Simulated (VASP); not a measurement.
What does PBEsol GGA, VASP's PBE PAW potentials (set 64) (VASP 6.6.1) give for Ag2O (cuprite)?

```yaml
space_group: Pn-3m (224)
cell: a = 4.7056 Å, b = 4.7056 Å, c = 4.7056 Å, α = 90.00°, β = 90.00°, γ = 90.00°
volume_per_atom: 17.37 Å^3/atom
band gap (over mesh and band path): none (metal, semimetal or under 0.01 eV)
density: 7.39 g/cm³
```
Measured: a 4.745 Å at 15 K (computed value off by -0.8 %), as given by M. K. Gupta et al., Journal of Applied Physics (2014), arXiv:1311.4701. The calculation is for a static lattice, while the measured a holds thermal and zero-point effects, which are part of the difference.

The compound is Ag2O in the cuprite structure. It was relaxed first. Symmetry was kept, so distortions that lower it aren't found.
